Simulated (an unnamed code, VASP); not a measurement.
**Cross-check of BaS between VASP and the unnamed code**

Aim: how closely do two programs agree when they are given the same cell, functional and k mesh? The cell is taken from a series of VASP runs on this material, whose earlier steps may have relaxed, scaled or displaced it; both programs get it as it stands.

Method: plane waves, with VASP 6.6.1 beside it; band structure at HSE06, in the unnamed code.

## 1. Starting point

Symmetry: Fm-3m, No. 225, cubic system. Conventional cell: a = 6.388 Å, b = 6.388 Å, c = 6.388 Å, α = 90.00°, β = 90.00°, γ = 90.00°. Ba has 6 S at 3.19 Å nearest. Nearest to S lie 6 Ba at 3.19 Å. Farther neighbours and most contacts between anions are not listed.

Structure file:

```cif
data_structure
_symmetry_space_group_name_H-M 'P 1'
_symmetry_Int_Tables_number 1
_cell_length_a 4.5166
_cell_length_b 4.5166
_cell_length_c 4.5166
_cell_angle_alpha 60.000
_cell_angle_beta 60.000
_cell_angle_gamma 60.000
_cell_volume 65.15
loop_
_atom_site_label
_atom_site_type_symbol
_atom_site_fract_x
_atom_site_fract_y
_atom_site_fract_z
_atom_site_occupancy
Ba1 Ba 0.00000 0.00000 0.00000 1
S2 S 0.50000 0.50000 0.50000 1
```

## 2. VASP: band structure, HSE06

Levels along a path test the potential and the projectors away from the mesh points.

Lines of VASP's logs that name or quote its potential files are left out.

The run reads the wave functions of an earlier VASP run, which isn't shown here.

Input file INCAR:

```
SYSTEM = BaS
PREC = Accurate
ENCUT = 350
EDIFF = 1E-06
NELM = 100
ISMEAR = 0
SIGMA = 0.03
LREAL = .FALSE.
ALGO = Normal
LHFCALC = .TRUE.
AEXX = 0.25
GGA = PE
HFSCREEN = 0.2
LASPH = .TRUE.
NBANDS = 14
PRECFOCK = Fast
LORBIT = 11
LWAVE = .FALSE.
LCHARG = .FALSE.
KPAR = 4
```

Input file POSCAR:

```
BaS
1.0
    0.0000000000      3.1937500000      3.1937500000
    3.1937500000      0.0000000000      3.1937500000
    3.1937500000      3.1937500000      0.0000000000
Ba S
1 1
Direct
    0.0000000000      0.0000000000      0.0000000000
    0.5000000000      0.5000000000      0.5000000000
```

Input file KPOINTS:

```
Automatic mesh
0
Gamma
4 4 4
0 0 0
```

Input file KPOINTS_OPT:

```
Line mode
10
Line-mode
Reciprocal
  0.00000000   0.00000000   0.00000000 GAMMA
  0.50000000   0.00000000   0.50000000 X

  0.50000000   0.00000000   0.50000000 X
  0.50000000   0.25000000   0.75000000 W

  0.50000000   0.25000000   0.75000000 W
  0.37500000   0.37500000   0.75000000 K

  0.37500000   0.37500000   0.75000000 K
  0.00000000   0.00000000   0.00000000 GAMMA

  0.00000000   0.00000000   0.00000000 GAMMA
  0.50000000   0.50000000   0.50000000 L

  0.50000000   0.50000000   0.50000000 L
  0.62500000   0.25000000   0.62500000 U

  0.62500000   0.25000000   0.62500000 U
  0.50000000   0.25000000   0.75000000 W

  0.50000000   0.25000000   0.75000000 W
  0.50000000   0.50000000   0.50000000 L

  0.50000000   0.50000000   0.50000000 L
  0.37500000   0.37500000   0.75000000 K

  0.62500000   0.25000000   0.62500000 U
  0.50000000   0.00000000   0.50000000 X
```

The projector-augmented-wave data sets are Ba_sv and S (PBE family, release 64).

Command:

```console
$ mpirun -np 4 vasp_std
```

Numbers of over 12 decimals in the logs are rounded to 6 here.

Log:

```text
[banner, memory and clock lines left out]
running    4 mpi-ranks, on    1 nodes
 distrk:  each k-point on    1 cores,    4 groups
 distr:  one band on    1 cores,    1 groups

 POSCAR found type information on POSCAR BaS
 POSCAR found :  2 types and       2 ions
 LDA part: xc-table for (Slater+PW92), standard interpolation
 found WAVECAR, reading the header
 POSCAR, INCAR and KPOINTS ok, starting setup
 FFT: planning ... GRIDC
 FFT: planning ... GRID_SOFT
 FFT: planning ... GRID
 reading WAVECAR
 the WAVECAR file was read successfully
 initial charge from wavefunction
 entering main loop
       N       E                     dE             d eps       ncg     rms          rms(c)
DAV:   1    -0.115638069781E+02   -0.11564E+02   -0.47634E-01   236   0.570E+00    0.237E+00
DAV:   2    -0.115643630242E+02   -0.55605E-03   -0.20625E-02   266   0.102E+00    0.165E+00
DAV:   3    -0.115610457813E+02    0.33172E-02   -0.56251E-03   254   0.460E-01    0.107E+00
DAV:   4    -0.115609307372E+02    0.11504E-03   -0.14365E-03   266   0.212E-01    0.740E-01
DAV:   5    -0.115608191605E+02    0.11158E-03   -0.11069E-04   320   0.676E-02    0.427E-01
DAV:   6    -0.115607648280E+02    0.54332E-04   -0.37536E-05   242   0.439E-02    0.222E-01
DAV:   7    -0.115607528597E+02    0.11968E-04   -0.14847E-05   254   0.281E-02    0.111E-01
DAV:   8    -0.115607501240E+02    0.27357E-05   -0.39885E-06   254   0.164E-02    0.555E-02
DAV:   9    -0.115607499981E+02    0.12591E-06   -0.17438E-06   230   0.109E-02
   1 F= -.11560750E+02 E0= -.11560750E+02  d E =-.123005E-10
 Start KPOINTS_OPT (optional k-point list driver)
k-point batch [1-8\100]
       N       E                     dE             ncg
DAV:   1    -0.387492087550E+03   -0.16309E+04      224
DAV:   2    -0.105038336236E+04   -0.66289E+03      278
DAV:   3    -0.111342555920E+04   -0.63042E+02      276
DAV:   4    -0.111465895989E+04   -0.12334E+01      312
DAV:   5    -0.111467566558E+04   -0.16706E-01      296
DAV:   6    -0.111467582120E+04   -0.15562E-03      310
DAV:   7    -0.111467582279E+04   -0.15918E-05      230
DAV:   8    -0.111467582286E+04   -0.63562E-07      178
[...]
k-point batch [97-100\100]
       N       E                     dE             ncg
DAV:   1     0.145595732341E+04   -0.20390E+04      112
DAV:   2     0.116069140338E+04   -0.29527E+03      150
DAV:   3     0.113144854316E+04   -0.29243E+02      142
DAV:   4     0.113076021218E+04   -0.68833E+00      160
DAV:   5     0.113074310147E+04   -0.17111E-01      160
DAV:   6     0.113074259800E+04   -0.50347E-03      154
DAV:   7     0.113074258177E+04   -0.16229E-04      142
DAV:   8     0.113074258120E+04   -0.57246E-06      120
```

OUTCAR, selected parts (step 2):

```text
ion  position               nearest neighbor table
   1  0.000  0.000  0.000-   2 3.19   2 3.19   2 3.19   2 3.19   2 3.19   2 3.19
   2  0.500  0.500  0.500-   1 3.19   1 3.19   1 3.19   1 3.19   1 3.19   1 3.19

  LATTYP: Found a face centered cubic cell.
 ALAT       =     6.3875000000

 Subroutine GETGRP returns: Found 48 space group operations
 (whereof 48 operations were pure point group operations)

The static configuration has the point symmetry O_h .

 Found      8 irreducible k-points:

   k-points           NKPTS =      8   k-points in BZ     NKDIM =     64   number of bands    NBANDS=     14

   dimension x,y,z NGX =    28 NGY =   28 NGZ =   28
   dimension x,y,z NGXF=    56 NGYF=   56 NGZF=   56

   ENCUT  =  350.0 eV  25.72 Ry    5.07 a.u.   6.89  6.89  6.89*2*pi/ulx,y,z

   NELECT =      16.0000    total number of electrons

 k-points in reciprocal lattice and weights: Automatic mesh
   0.00000000  0.00000000  0.00000000       0.016
   0.25000000  0.00000000  0.00000000       0.125
   0.50000000  0.00000000  0.00000000       0.062
   0.25000000  0.25000000  0.00000000       0.094
   0.50000000  0.25000000  0.00000000       0.375
  -0.25000000  0.25000000  0.00000000       0.188
   0.50000000  0.50000000  0.00000000       0.047
  -0.25000000  0.50000000  0.25000000       0.094

  exchange ACFDT corr.  =         0.00000000  see jH, gK, PRB 81, 115126

 average (electrostatic) potential at core
       1 -33.2398       2 -84.0051

 E-fermi :   0.9119

 k-point     1 :       0.0000    0.0000    0.0000
  band No.  band energies     occupation
    ...
      4     -11.0289      2.00000
      5     -10.6548      2.00000
      6       0.7847      2.00000
      7       0.7847      2.00000
      8       0.7847      2.00000
      9       5.3868      0.00000
     10       5.7221      0.00000
     11       5.7221      0.00000
     12       5.7221      0.00000
     13       6.6727      0.00000
    ...

 k-point     2 :       0.2500    0.0000    0.0000
  band No.  band energies     occupation
    ...
      4     -11.0453      2.00000
      5      -9.6341      2.00000
      6      -0.4196      2.00000
      7       0.1290      2.00000
      8       0.1290      2.00000
      9       5.9252      0.00000
     10       6.6656      0.00000
     11       6.6656      0.00000
     12       7.2469      0.00000
     13       8.3605      0.00000
    ...

 k-point     3 :       0.5000    0.0000    0.0000
  band No.  band energies     occupation
    ...
      4     -11.0613      2.00000
      5      -9.1068      2.00000
      6      -1.2890      2.00000
      7      -0.3718      2.00000
      8      -0.3718      2.00000
      9       7.4565      0.00000
     10       7.5129      0.00000
     11       8.3622      0.00000
     12       8.3622      0.00000
     13      10.9244      0.00000
    ...

  energy-cutoff  :      350.00
  volume of cell :       65.15
      direct lattice vectors                 reciprocal lattice vectors
     0.000000000  3.193750000  3.193750000    -0.156555773  0.156555773  0.156555773
     3.193750000  0.000000000  3.193750000     0.156555773 -0.156555773  0.156555773
     3.193750000  3.193750000  0.000000000     0.156555773  0.156555773 -0.156555773

 POSITION                                       TOTAL-FORCE (eV/Angst)
 -----------------------------------------------------------------------------------
      0.00000      0.00000      0.00000         0.000000      0.000000      0.000000
      3.19375      3.19375      3.19375        -0.000000     -0.000000     -0.000000
 -----------------------------------------------------------------------------------
    total drift:                               -0.000000      0.000000     -0.000001

  FREE ENERGIE OF THE ION-ELECTRON SYSTEM (eV)
  ---------------------------------------------------
  free  energy   TOTEN  =       -11.5607499981 eV

  energy  without entropy=      -11.5607499981  energy(sigma->0) =      -11.56075000

 total charge
# of ion       s       p       d       tot
------------------------------------------
    1        2.007   5.626   0.248   7.881
    2        1.313   2.450   0.000   3.763
--------------------------------------------------
tot          3.321   8.076   0.248  11.644

[... 3 further parts left out ...]
```

The k-mesh is coarse for exact exchange; levels may shift by about 0.1 eV on a finer one. Harder data sets than Ba_sv exist (the GW ones), and pressures, volumes and forces can shift noticeably with them.

(Part 1 of 2 ends here.)

[Lines on the potential files, build, host, timing and source positions are cut from VASP's logs without a mark.]

[Logs are printed without paths, hosts, clocks, repeated set-up lines and the standing remarks that a program may print on its own settings, such as how far it seeks lower states.]

[Hosts, paths, dates, database ids (printed as entryN), source tags and the programs' standing remarks are cut or masked in the printed files.]
